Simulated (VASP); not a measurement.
# H2CClF: molecular dynamics, part 2 of 3

What do the atoms of H2CClF do when heated? The start is a cell from a database of measured crystal structures.

VASP 6.6.1; PBE; plane waves and PAW (Cl, F, C, H).

So far. Step 3 (Going on with the relaxation): The run ended after 4 ionic steps, 0.001 eV below its first step, once forces and stress met EDIFFG = -0.03.

## 4. Relax the host again, on a new basis

The volume changed by more than 5 %, so the plane waves of the start no longer fit; a second relaxation removes that error.

Input file INCAR:

```
SYSTEM = H2CClF
PREC = Normal
ENCUT = 520
EDIFF = 1E-05
NELM = 120
ISMEAR = 0
SIGMA = 0.1
LREAL = Auto
ALGO = Fast
GGA = PE
NBANDS = 30
LORBIT = 11
LWAVE = .FALSE.
LCHARG = .FALSE.
KPAR = 4
LASPH = .TRUE.
IBRION = 2
NSW = 30
ISIF = 3
EDIFFG = -0.03
POTIM = 0.4
```

Input file POSCAR:

```
H2CClF
1.0
    5.1574959090      0.0000000000      0.0407436588
    0.0000000000      4.3491735646      0.0000000000
   -2.1205393276      0.0000000000      6.7305834617
Cl F C H
2 2 2 4
Direct
    0.8286418784      0.5142548763      0.6345869140
    0.1713581216      0.0142548763      0.3654130860
    0.7330188965      0.4580736256      0.9746654255
    0.2669811035      0.9580736256      0.0253345745
    0.6553050923      0.6400550708      0.8046049187
    0.3446949077      0.1400550708      0.1953950813
    0.4374302433      0.6101880947      0.7347569066
    0.5625697567      0.1101880947      0.2652430934
    0.7145944498      0.8779283325      0.8459027630
    0.2854055502      0.3779283325      0.1540972370
```

Input file KPOINTS:

```
Automatic mesh
0
Gamma
3 4 3
0 0 0
```

PAW data sets: Cl, F, C and H (PBE family, release 64).

Command:

```bash
$ mpirun -np 4 vasp_std
```

Output:

```text
[... set-up lines as in an earlier step ...]
 entering main loop
       N       E                     dE             d eps       ncg     rms          rms(c)
DAV:   1     0.257483310579E+03    0.25748E+03   -0.19086E+04   900   0.116E+03
DAV:   2    -0.255933329338E+02   -0.28308E+03   -0.27574E+03  1140   0.256E+02
DAV:   3    -0.474007474815E+02   -0.21807E+02   -0.21696E+02  1176   0.791E+01
DAV:   4    -0.476571797637E+02   -0.25643E+00   -0.25618E+00  1186   0.978E+00
DAV:   5    -0.476610184583E+02   -0.38387E-02   -0.38384E-02  1176   0.114E+00    0.163E+01
RMM:   6    -0.458220969084E+02    0.18389E+01   -0.22470E+00   900   0.760E+00    0.858E+00
RMM:   7    -0.454091163755E+02    0.41298E+00   -0.10200E+00   900   0.490E+00    0.265E+00
RMM:   8    -0.454006871112E+02    0.84293E-02   -0.12472E-01   900   0.183E+00    0.690E-01
RMM:   9    -0.454012308217E+02   -0.54371E-03   -0.11461E-02   900   0.617E-01    0.175E-01
RMM:  10    -0.454012121036E+02    0.18718E-04   -0.26828E-03   900   0.308E-01    0.504E-02
RMM:  11    -0.454012469038E+02   -0.34800E-04   -0.46040E-04   926   0.123E-01    0.299E-02
RMM:  12    -0.454012686707E+02   -0.21767E-04   -0.15550E-04   866   0.693E-02    0.117E-02
RMM:  13    -0.454012666785E+02    0.19922E-05   -0.31558E-05   720   0.322E-02
   1 F= -.45401267E+02 E0= -.45401267E+02  d E =-.454013E+02
 curvature:   0.00 expect dE= 0.000E+00 dE for cont linesearch  0.000E+00
 trial: gam= 0.00000 g(F)=  0.125E-03 g(S)=  0.161E-03 ort = 0.000E+00 (trialstep = 0.100E+01)
 search vector abs. value=  0.285E-03
 reached required accuracy - stopping structural energy minimisation
```

The job ended after 18 s (4 MPI ranks of AMD EPYC 7R43, shared host; peak memory 0.64 GiB; 66 s of CPU time).

From OUTCAR (step 4):

```text
  LATTYP: Found a simple monoclinic cell.
 ALAT       =     5.1576568417
 B/A-ratio  =     0.8432460123
 C/A-ratio  =     1.3682046698
 COS(beta)  =    -0.2929549364

 Found     15 irreducible k-points:

   ENCUT  =  520.0 eV  38.22 Ry    6.18 a.u.   9.59  8.09 13.12*2*pi/ulx,y,z

   NELECT =      40.0000    total number of electrons

 E-fermi :  -2.0762

 k-point     1 :       0.0000    0.0000    0.0000
  band No.  band energies     occupation
    ...
     16      -4.3644      2.00000
     17      -3.2692      2.00000
     18      -3.2368      2.00000
     19      -3.1119      2.00000
     20      -2.7811      2.00000
     21       3.8430      0.00000
     22       4.1226      0.00000
     23       4.2778      0.00000
     24       5.4502      0.00000
     25       5.6852      0.00000
    ...

 k-point     2 :       0.3333    0.0000    0.0000
  band No.  band energies     occupation
    ...
     16      -4.3077      2.00000
     17      -3.2392      2.00000
     18      -3.1314      2.00000
     19      -2.8080      2.00000
     20      -2.6561      2.00000
     21       3.5713      0.00000
     22       4.0975      0.00000
     23       4.6266      0.00000
     24       5.3127      0.00000
     25       5.7039      0.00000
    ...

  Total        0.0998967      0.1429135      0.0977823      0.0000000      0.0000000      0.0290359
  in kB        1.0575088      1.5128852      1.0351248      0.0000000      0.0000000      0.3073742
  external PRESSURE =       1.2018396 kB  Pullay stress =       0.0000000 kB

 POSITION                                       TOTAL-FORCE (eV/Angst)
 -----------------------------------------------------------------------------------
      2.92805      2.23658      4.30490        -0.006821      0.003129      0.007952
      0.10891      0.06200      2.46643         0.006821      0.003129     -0.007952
      1.71373      1.99224      6.58993         0.002058      0.013037     -0.021995
      1.32323      4.16683      0.18139        -0.002058      0.013037      0.021995
      1.67354      2.78371      5.44216         0.011420     -0.013029     -0.002557
      1.36342      0.60912      1.32917        -0.011420     -0.013029      0.002557
      0.69796      2.65381      4.96317         0.010686      0.011058      0.001595
      2.33899      0.47923      1.80816        -0.010686      0.011058     -0.001595
      1.89175      3.81826      5.72253         0.009071     -0.014194     -0.002889
      1.14521      1.64368      1.04879        -0.009071     -0.014194      0.002889
 -----------------------------------------------------------------------------------
    total drift:                                0.000001      0.039494      0.000002

  FREE ENERGIE OF THE ION-ELECTRON SYSTEM (eV)
  ---------------------------------------------------
  free  energy   TOTEN  =       -45.4012666785 eV

  energy  without entropy=      -45.4012666785  energy(sigma->0) =      -45.40126668

 total charge
# of ion       s       p       d       tot
------------------------------------------
    1        1.604   3.518   0.000   5.122
    2        1.604   3.518   0.000   5.122
    3        1.747   4.355   0.000   6.102
    4        1.747   4.355   0.000   6.102
    5        0.836   1.609   0.000   2.445
    6        0.836   1.609   0.000   2.445
    7        0.647   0.047   0.000   0.694
    8        0.647   0.047   0.000   0.694
    9        0.646   0.048   0.000   0.694
   10        0.646   0.048   0.000   0.694
--------------------------------------------------
tot         10.958  19.156   0.000  30.115

[... 7 parts as in an earlier step ...]

[... 6 further parts left out ...]
```

Little changed from the start: no atom moved by 0.005 Å and no cell edge by 0.1 %.

This step gave:

* electronic cycles: 13
* Fermi energy: -2.076 eV

The start already met the threshold, so nothing moved.

## 5. Molecular dynamics

System of this step: H2CClF. The structure is monoclinic, space group P2_1 (No. 4). The conventional cell has a = 5.158 Å, b = 4.349 Å, c = 7.057 Å, α = 90.00°, β = 107.03°, γ = 90.00°. Nearest to Cl lie 1 C at 1.78 Å. F has 1 C at 1.39 Å nearest. Nearest to C lie 2 H at 1.09 Å and 1 F at 1.39 Å and 1 Cl at 1.78 Å. Nearest to H lie 1 C at 1.09 Å. Nearest to H lie 1 C at 1.09 Å. Farther neighbours and most contacts between anions are not listed.

Few k-points, a looser threshold and, at fixed cell, a modest cutoff make many steps affordable, at some cost in the accuracy of forces and more in that of pressure. The electronic smearing is set to the highest ionic temperature of the stage, and to no less than 300 K.

Input file INCAR:

```
SYSTEM = H2CClF
PREC = Normal
ENCUT = 340
EDIFF = 1E-04
NELM = 120
ISMEAR = -1
SIGMA = 0.0431
LREAL = Auto
ALGO = VeryFast
GGA = PE
NBANDS = 108
LWAVE = .FALSE.
LCHARG = .FALSE.
NCORE = 4
LASPH = .TRUE.
IBRION = 0
NSW = 250
POTIM = 0.5
TEBEG = 500
TEEND = 500
ISYM = 0
ISIF = 2
NELMIN = 4
MAXMIX = 40
NBLOCK = 1
RANDOM_SEED = 65446 0 0
NWRITE = 1
MDALGO = 4
NHC_NCHAINS = 3
NHC_PERIOD = 40
```

Input file POSCAR:

```
H2CClF
1.0
   -7.2780352366      4.3491735646      6.6898398029
    3.0369565814     -4.3491735646      6.7713271205
    7.2780352366      4.3491735646     -6.6898398029
Cl F C H
8 8 8 16
Direct
    0.5744208951      0.7316143962      0.6714483774
    0.0744208951      0.2316143962      0.6714483774
    0.0744208952      0.7316143962      0.1714483774
    0.5744208952      0.2316143962      0.1714483774
    0.1898339811      0.2683856038      0.0928064990
    0.6898339812      0.7683856038      0.0928064990
    0.6898339812      0.2683856038      0.5928064990
    0.1898339812      0.7683856038      0.5928064990
    0.7163695255      0.8538421610      0.5955462610
    0.2163695256      0.3538421610      0.5955462610
    0.2163695256      0.8538421610      0.0955462611
    0.7163695256      0.3538421610      0.0955462611
    0.4917041001      0.1461578390      0.6125273646
    0.9917041001      0.6461578390      0.6125273646
    0.9917041000      0.1461578390      0.1125273646
    0.4917041000      0.6461578390      0.1125273646
    0.7223299947      0.7299550055      0.6476800815
    0.2223299947      0.2299550055      0.6476800815
    0.2223299948      0.7299550055      0.1476800816
    0.7223299948      0.2299550055      0.1476800816
    0.1677250760      0.2700449945      0.2423749892
    0.6677250761      0.7700449945      0.2423749893
    0.6677250761      0.2700449945      0.7423749893
    0.1677250761      0.7700449945      0.7423749892
    0.6724725006      0.5860935750      0.5238091690
    0.1724725006      0.0860935750      0.5238091690
    0.1724725007      0.5860935750      0.0238091690
    0.6724725006      0.0860935750      0.0238091690
    0.1877155940      0.4139064251      0.3363789257
    0.6877155941      0.9139064251      0.3363789257
    0.6877155941      0.4139064251      0.8363789257
    0.1877155941      0.9139064250      0.8363789257
    0.8619155477      0.7802486064      0.7962613911
    0.3619155478      0.2802486064      0.7962613911
    0.3619155478      0.7802486064      0.2962613912
    0.8619155478      0.2802486064      0.2962613912
    0.2660127848      0.2197513936      0.3316669414
    0.7660127848      0.7197513936      0.3316669414
    0.7660127847      0.2197513936      0.8316669413
    0.2660127847      0.7197513936      0.8316669413
```

Input file KPOINTS:

```
Automatic mesh
0
Gamma
1 1 1
0 0 0
```

Command:

```bash
$ mpirun -np 4 vasp_gam
```

Output:

```text
[banner, memory and clock lines left out]
running    4 mpi-ranks, on    1 nodes
 distrk:  each k-point on    4 cores,    1 groups
 distr:  one band on    4 cores,    1 groups

 POSCAR found type information on POSCAR ClF C H
 POSCAR found :  4 types and      40 ions
 LDA part: xc-table for (Slater+PW92), standard interpolation
 POSCAR, INCAR and KPOINTS ok, starting setup
 FFT: planning ... GRIDC
 FFT: planning ... GRID_SOFT
 FFT: planning ... GRID
 WAVECAR not read
 prediction of wavefunctions initialized - no I/O
 entering main loop
       N       E                     dE             d eps       ncg     rms          rms(c)
RMM:   1     0.248604403122E+04    0.24860E+04   -0.48561E+04   108   0.838E+02
RMM:   2     0.778048845085E+03   -0.17080E+04   -0.17818E+04   108   0.260E+02
RMM:   3     0.155539165933E+03   -0.62251E+03   -0.68466E+03   108   0.185E+02
RMM:   4    -0.845222864382E+02   -0.24006E+03   -0.20750E+03   108   0.119E+02
RMM:   5    -0.158462586260E+03   -0.73940E+02   -0.65154E+02   108   0.623E+01
RMM:   6    -0.179483895588E+03   -0.21021E+02   -0.19526E+02   108   0.347E+01
RMM:   7    -0.186102343109E+03   -0.66184E+01   -0.63646E+01   108   0.187E+01
RMM:   8    -0.188571086380E+03   -0.24687E+01   -0.23111E+01   108   0.113E+01
RMM:   9    -0.189902628684E+03   -0.13315E+01   -0.12964E+01   237   0.654E+00
RMM:  10    -0.190148766937E+03   -0.24614E+00   -0.24070E+00   246   0.269E+00
RMM:  11    -0.190178378894E+03   -0.29612E-01   -0.25880E-01   248   0.958E-01
RMM:  12    -0.190181872224E+03   -0.34933E-02   -0.32407E-02   255   0.374E-01    0.321E+01
RMM:  13    -0.183732874373E+03    0.64490E+01   -0.78513E+00   325   0.650E+00    0.175E+01
RMM:  14    -0.182055200268E+03    0.16777E+01   -0.34362E+00   288   0.442E+00    0.418E+00
RMM:  15    -0.182043409681E+03    0.11791E-01   -0.17924E-01   216   0.120E+00    0.952E-01
RMM:  16    -0.182044663946E+03   -0.12543E-02   -0.40914E-02   216   0.576E-01    0.302E-01
RMM:  17    -0.182044609470E+03    0.54476E-04   -0.77547E-03   216   0.266E-01    0.991E-02
RMM:  18    -0.182044627632E+03   -0.18162E-04   -0.17111E-03   234   0.978E-02    0.544E-02
RMM:  19    -0.182044666396E+03   -0.38764E-04   -0.32945E-04   161   0.512E-02
      1 T=   501. E= -.17951927E+03 F= -.18204467E+03 E0= -.18204467E+03  EK= 0.25254E+01 SP= -.60E-05 SK= 0.67E-05
 bond charge predicted
       N       E                     dE             d eps       ncg     rms          rms(c)
RMM:   1    -0.181999763485E+03    0.44864E-01   -0.33320E+00   216   0.591E+00    0.589E-01
RMM:   2    -0.182010642771E+03   -0.10879E-01   -0.15891E-01   216   0.144E+00    0.357E-01
RMM:   3    -0.182012430697E+03   -0.17879E-02   -0.24206E-02   216   0.473E-01    0.194E-01
RMM:   4    -0.182012491947E+03   -0.61250E-04   -0.36999E-03   217   0.181E-01    0.489E-02
RMM:   5    -0.182012589970E+03   -0.98024E-04   -0.11582E-03   213   0.812E-02    0.299E-02
RMM:   6    -0.182012593891E+03   -0.39205E-05   -0.14885E-04   143   0.310E-02
      2 T=   495. E= -.17951851E+03 F= -.18201259E+03 E0= -.18201259E+03  EK= 0.24941E+01 SP= -.59E-04 SK= 0.61E-04
[... from here on, the cycles between the ionic steps are left out ...]
      5 T=   412. E= -.17951240E+03 F= -.18159122E+03 E0= -.18159122E+03  EK= 0.20795E+01 SP= -.14E-02 SK= 0.65E-03
      9 T=   342. E= -.17951033E+03 F= -.18122964E+03 E0= -.18122964E+03  EK= 0.17268E+01 SP= -.12E-01 SK= 0.47E-02
     13 T=   344. E= -.17951390E+03 F= -.18122499E+03 E0= -.18122499E+03  EK= 0.17358E+01 SP= -.39E-01 SK= 0.15E-01
     17 T=   267. E= -.17950692E+03 F= -.18080430E+03 E0= -.18080430E+03  EK= 0.13480E+01 SP= -.85E-01 SK= 0.34E-01
     21 T=   329. E= -.17950877E+03 F= -.18108360E+03 E0= -.18108360E+03  EK= 0.16629E+01 SP= -.15E+00 SK= 0.66E-01
     25 T=   395. E= -.17950756E+03 F= -.18135370E+03 E0= -.18135370E+03  EK= 0.19984E+01 SP= -.24E+00 SK= 0.90E-01
     29 T=   361. E= -.17950228E+03 F= -.18110739E+03 E0= -.18110739E+03  EK= 0.18298E+01 SP= -.34E+00 SK= 0.12E+00
     33 T=   407. E= -.17950430E+03 F= -.18126128E+03 E0= -.18126128E+03  EK= 0.20621E+01 SP= -.45E+00 SK= 0.14E+00
     37 T=   394. E= -.17950680E+03 F= -.18111037E+03 E0= -.18111037E+03  EK= 0.19975E+01 SP= -.55E+00 SK= 0.16E+00
     41 T=   317. E= -.17950139E+03 F= -.18064041E+03 E0= -.18064041E+03  EK= 0.16052E+01 SP= -.65E+00 SK= 0.19E+00
     45 T=   386. E= -.17950937E+03 F= -.18092533E+03 E0= -.18092533E+03  EK= 0.19542E+01 SP= -.75E+00 SK= 0.21E+00
     49 T=   339. E= -.17950498E+03 F= -.18061561E+03 E0= -.18061561E+03  EK= 0.17178E+01 SP= -.83E+00 SK= 0.22E+00
     53 T=   345. E= -.17950514E+03 F= -.18058519E+03 E0= -.18058519E+03  EK= 0.17439E+01 SP= -.90E+00 SK= 0.24E+00
     57 T=   427. E= -.17951013E+03 F= -.18094585E+03 E0= -.18094585E+03  EK= 0.21605E+01 SP= -.97E+00 SK= 0.24E+00
     61 T=   393. E= -.17950608E+03 F= -.18070992E+03 E0= -.18070992E+03  EK= 0.19860E+01 SP= -.10E+01 SK= 0.23E+00
     65 T=   442. E= -.17950937E+03 F= -.18091342E+03 E0= -.18091342E+03  EK= 0.22372E+01 SP= -.11E+01 SK= 0.23E+00
     69 T=   480. E= -.17951074E+03 F= -.18104741E+03 E0= -.18104741E+03  EK= 0.24249E+01 SP= -.11E+01 SK= 0.21E+00
     73 T=   422. E= -.17950673E+03 F= -.18070535E+03 E0= -.18070535E+03  EK= 0.21337E+01 SP= -.11E+01 SK= 0.20E+00
     77 T=   458. E= -.17950955E+03 F= -.18084396E+03 E0= -.18084396E+03  EK= 0.23152E+01 SP= -.12E+01 SK= 0.19E+00
     81 T=   459. E= -.17951246E+03 F= -.18080394E+03 E0= -.18080394E+03  EK= 0.23214E+01 SP= -.12E+01 SK= 0.18E+00
     85 T=   397. E= -.17950512E+03 F= -.18043938E+03 E0= -.18043938E+03  EK= 0.20086E+01 SP= -.13E+01 SK= 0.18E+00
     89 T=   485. E= -.17951250E+03 F= -.18083933E+03 E0= -.18083933E+03  EK= 0.24524E+01 SP= -.13E+01 SK= 0.17E+00
     93 T=   470. E= -.17950758E+03 F= -.18070002E+03 E0= -.18070002E+03  EK= 0.23741E+01 SP= -.13E+01 SK= 0.16E+00
     97 T=   481. E= -.17950663E+03 F= -.18070505E+03 E0= -.18070505E+03  EK= 0.24340E+01 SP= -.14E+01 SK= 0.15E+00
    101 T=   556. E= -.17951166E+03 F= -.18102903E+03 E0= -.18102903E+03  EK= 0.28120E+01 SP= -.14E+01 SK= 0.14E+00
    105 T=   509. E= -.17950856E+03 F= -.18073072E+03 E0= -.18073072E+03  EK= 0.25714E+01 SP= -.15E+01 SK= 0.12E+00
    109 T=   505. E= -.17951185E+03 F= -.18066818E+03 E0= -.18066818E+03  EK= 0.25522E+01 SP= -.15E+01 SK= 0.11E+00
    113 T=   485. E= -.17951294E+03 F= -.18052110E+03 E0= -.18052110E+03  EK= 0.24505E+01 SP= -.15E+01 SK= 0.10E+00
    117 T=   386. E= -.17950928E+03 F= -.17997492E+03 E0= -.17997492E+03  EK= 0.19486E+01 SP= -.16E+01 SK= 0.10E+00
    121 T=   372. E= -.17951008E+03 F= -.17986836E+03 E0= -.17986836E+03  EK= 0.18833E+01 SP= -.16E+01 SK= 0.11E+00
    125 T=   378. E= -.17951189E+03 F= -.17984763E+03 E0= -.17984763E+03  EK= 0.19128E+01 SP= -.17E+01 SK= 0.11E+00
    129 T=   361. E= -.17950614E+03 F= -.17970160E+03 E0= -.17970160E+03  EK= 0.18294E+01 SP= -.18E+01 SK= 0.13E+00
    133 T=   459. E= -.17950957E+03 F= -.18012871E+03 E0= -.18012871E+03  EK= 0.23254E+01 SP= -.18E+01 SK= 0.13E+00
    137 T=   486. E= -.17950742E+03 F= -.18017908E+03 E0= -.18017908E+03  EK= 0.24621E+01 SP= -.19E+01 SK= 0.13E+00
    141 T=   485. E= -.17950653E+03 F= -.18009253E+03 E0= -.18009253E+03  EK= 0.24570E+01 SP= -.20E+01 SK= 0.12E+00
    145 T=   504. E= -.17951103E+03 F= -.18011539E+03 E0= -.18011539E+03  EK= 0.25524E+01 SP= -.21E+01 SK= 0.11E+00
    149 T=   428. E= -.17950901E+03 F= -.17966040E+03 E0= -.17966040E+03  EK= 0.21673E+01 SP= -.21E+01 SK= 0.11E+00
    153 T=   391. E= -.17951043E+03 F= -.17941355E+03 E0= -.17941355E+03  EK= 0.19763E+01 SP= -.22E+01 SK= 0.11E+00
    157 T=   416. E= -.17951006E+03 F= -.17948062E+03 E0= -.17948062E+03  EK= 0.21043E+01 SP= -.23E+01 SK= 0.12E+00
    161 T=   455. E= -.17950848E+03 F= -.17960962E+03 E0= -.17960962E+03  EK= 0.23013E+01 SP= -.23E+01 SK= 0.12E+00
    165 T=   532. E= -.17950869E+03 F= -.17993025E+03 E0= -.17993025E+03  EK= 0.26932E+01 SP= -.24E+01 SK= 0.11E+00
    169 T=   602. E= -.17951243E+03 F= -.18020998E+03 E0= -.18020998E+03  EK= 0.30413E+01 SP= -.24E+01 SK= 0.89E-01
    173 T=   590. E= -.17951359E+03 F= -.18009043E+03 E0= -.18009043E+03  EK= 0.29782E+01 SP= -.25E+01 SK= 0.70E-01
    177 T=   560. E= -.17951464E+03 F= -.17989694E+03 E0= -.17989694E+03  EK= 0.28249E+01 SP= -.25E+01 SK= 0.55E-01
    181 T=   529. E= -.17951752E+03 F= -.17971632E+03 E0= -.17971632E+03  EK= 0.26713E+01 SP= -.25E+01 SK= 0.45E-01
    185 T=   474. E= -.17951427E+03 F= -.17940847E+03 E0= -.17940847E+03  EK= 0.23901E+01 SP= -.25E+01 SK= 0.37E-01
    189 T=   500. E= -.17951677E+03 F= -.17952114E+03 E0= -.17952114E+03  EK= 0.25235E+01 SP= -.26E+01 SK= 0.32E-01
    193 T=   543. E= -.17951840E+03 F= -.17971623E+03 E0= -.17971623E+03  EK= 0.27414E+01 SP= -.26E+01 SK= 0.25E-01
    197 T=   546. E= -.17951826E+03 F= -.17970832E+03 E0= -.17970832E+03  EK= 0.27543E+01 SP= -.26E+01 SK= 0.19E-01
    201 T=   577. E= -.17952114E+03 F= -.17985197E+03 E0= -.17985197E+03  EK= 0.29103E+01 SP= -.26E+01 SK= 0.14E-01
    205 T=   563. E= -.17952190E+03 F= -.17977193E+03 E0= -.17977193E+03  EK= 0.28370E+01 SP= -.26E+01 SK= 0.97E-02
    209 T=   493. E= -.17951945E+03 F= -.17941786E+03 E0= -.17941786E+03  EK= 0.24860E+01 SP= -.26E+01 SK= 0.75E-02
    213 T=   482. E= -.17952212E+03 F= -.17936619E+03 E0= -.17936619E+03  EK= 0.24323E+01 SP= -.26E+01 SK= 0.62E-02
    217 T=   442. E= -.17952410E+03 F= -.17916262E+03 E0= -.17916262E+03  EK= 0.22294E+01 SP= -.26E+01 SK= 0.59E-02
    221 T=   366. E= -.17951670E+03 F= -.17876649E+03 E0= -.17876649E+03  EK= 0.18479E+01 SP= -.26E+01 SK= 0.82E-02
    225 T=   429. E= -.17952252E+03 F= -.17907039E+03 E0= -.17907039E+03  EK= 0.21634E+01 SP= -.26E+01 SK= 0.14E-01
    229 T=   433. E= -.17951734E+03 F= -.17905953E+03 E0= -.17905953E+03  EK= 0.21849E+01 SP= -.27E+01 SK= 0.19E-01
    233 T=   474. E= -.17951679E+03 F= -.17923387E+03 E0= -.17923387E+03  EK= 0.23951E+01 SP= -.27E+01 SK= 0.25E-01
    237 T=   551. E= -.17952048E+03 F= -.17957903E+03 E0= -.17957903E+03  EK= 0.27821E+01 SP= -.27E+01 SK= 0.26E-01
    241 T=   504. E= -.17951770E+03 F= -.17929654E+03 E0= -.17929654E+03  EK= 0.25485E+01 SP= -.28E+01 SK= 0.25E-01
    245 T=   500. E= -.17951864E+03 F= -.17923480E+03 E0= -.17923480E+03  EK= 0.25289E+01 SP= -.28E+01 SK= 0.29E-01
    249 T=   513. E= -.17951937E+03 F= -.17925247E+03 E0= -.17925247E+03  EK= 0.25946E+01 SP= -.29E+01 SK= 0.31E-01
 bond charge predicted
 prediction of wavefunctions
       N       E                     dE             d eps       ncg     rms          rms(c)
RMM:   1    -0.179152995550E+03    0.99463E-01   -0.27746E-02   216   0.351E-01    0.371E-02
RMM:   2    -0.179153476147E+03   -0.48060E-03   -0.48377E-03   235   0.143E-01    0.175E-02
RMM:   3    -0.179153524345E+03   -0.48198E-04   -0.51429E-04   171   0.527E-02    0.103E-02
RMM:   4    -0.179153535939E+03   -0.11593E-04   -0.12365E-04   137   0.253E-02
    250 T=   497. E= -.17951765E+03 F= -.17915354E+03 E0= -.17915354E+03  EK= 0.25094E+01 SP= -.29E+01 SK= 0.32E-01
Information: wavefunction orthogonal band  105  0.8905
 bond charge predicted
 prediction of wavefunctions
 wavefunctions rotated
```

It took 24 min on 4 MPI ranks; peak memory 0.65 GiB.

(Continued in part 3 of 3.)

[Lines on the potential files, build, host, timing and source positions are cut from VASP's logs without a mark.]

[Logs are printed without paths, hosts, clocks, repeated set-up lines and the standing remarks that a program may print on its own settings, such as how far it seeks lower states.]

[Hosts, paths, dates, database ids (printed as entryN), source tags and the programs' standing remarks are cut or masked in the printed files.]

[Runs that stopped without an error message from VASP are left out.]
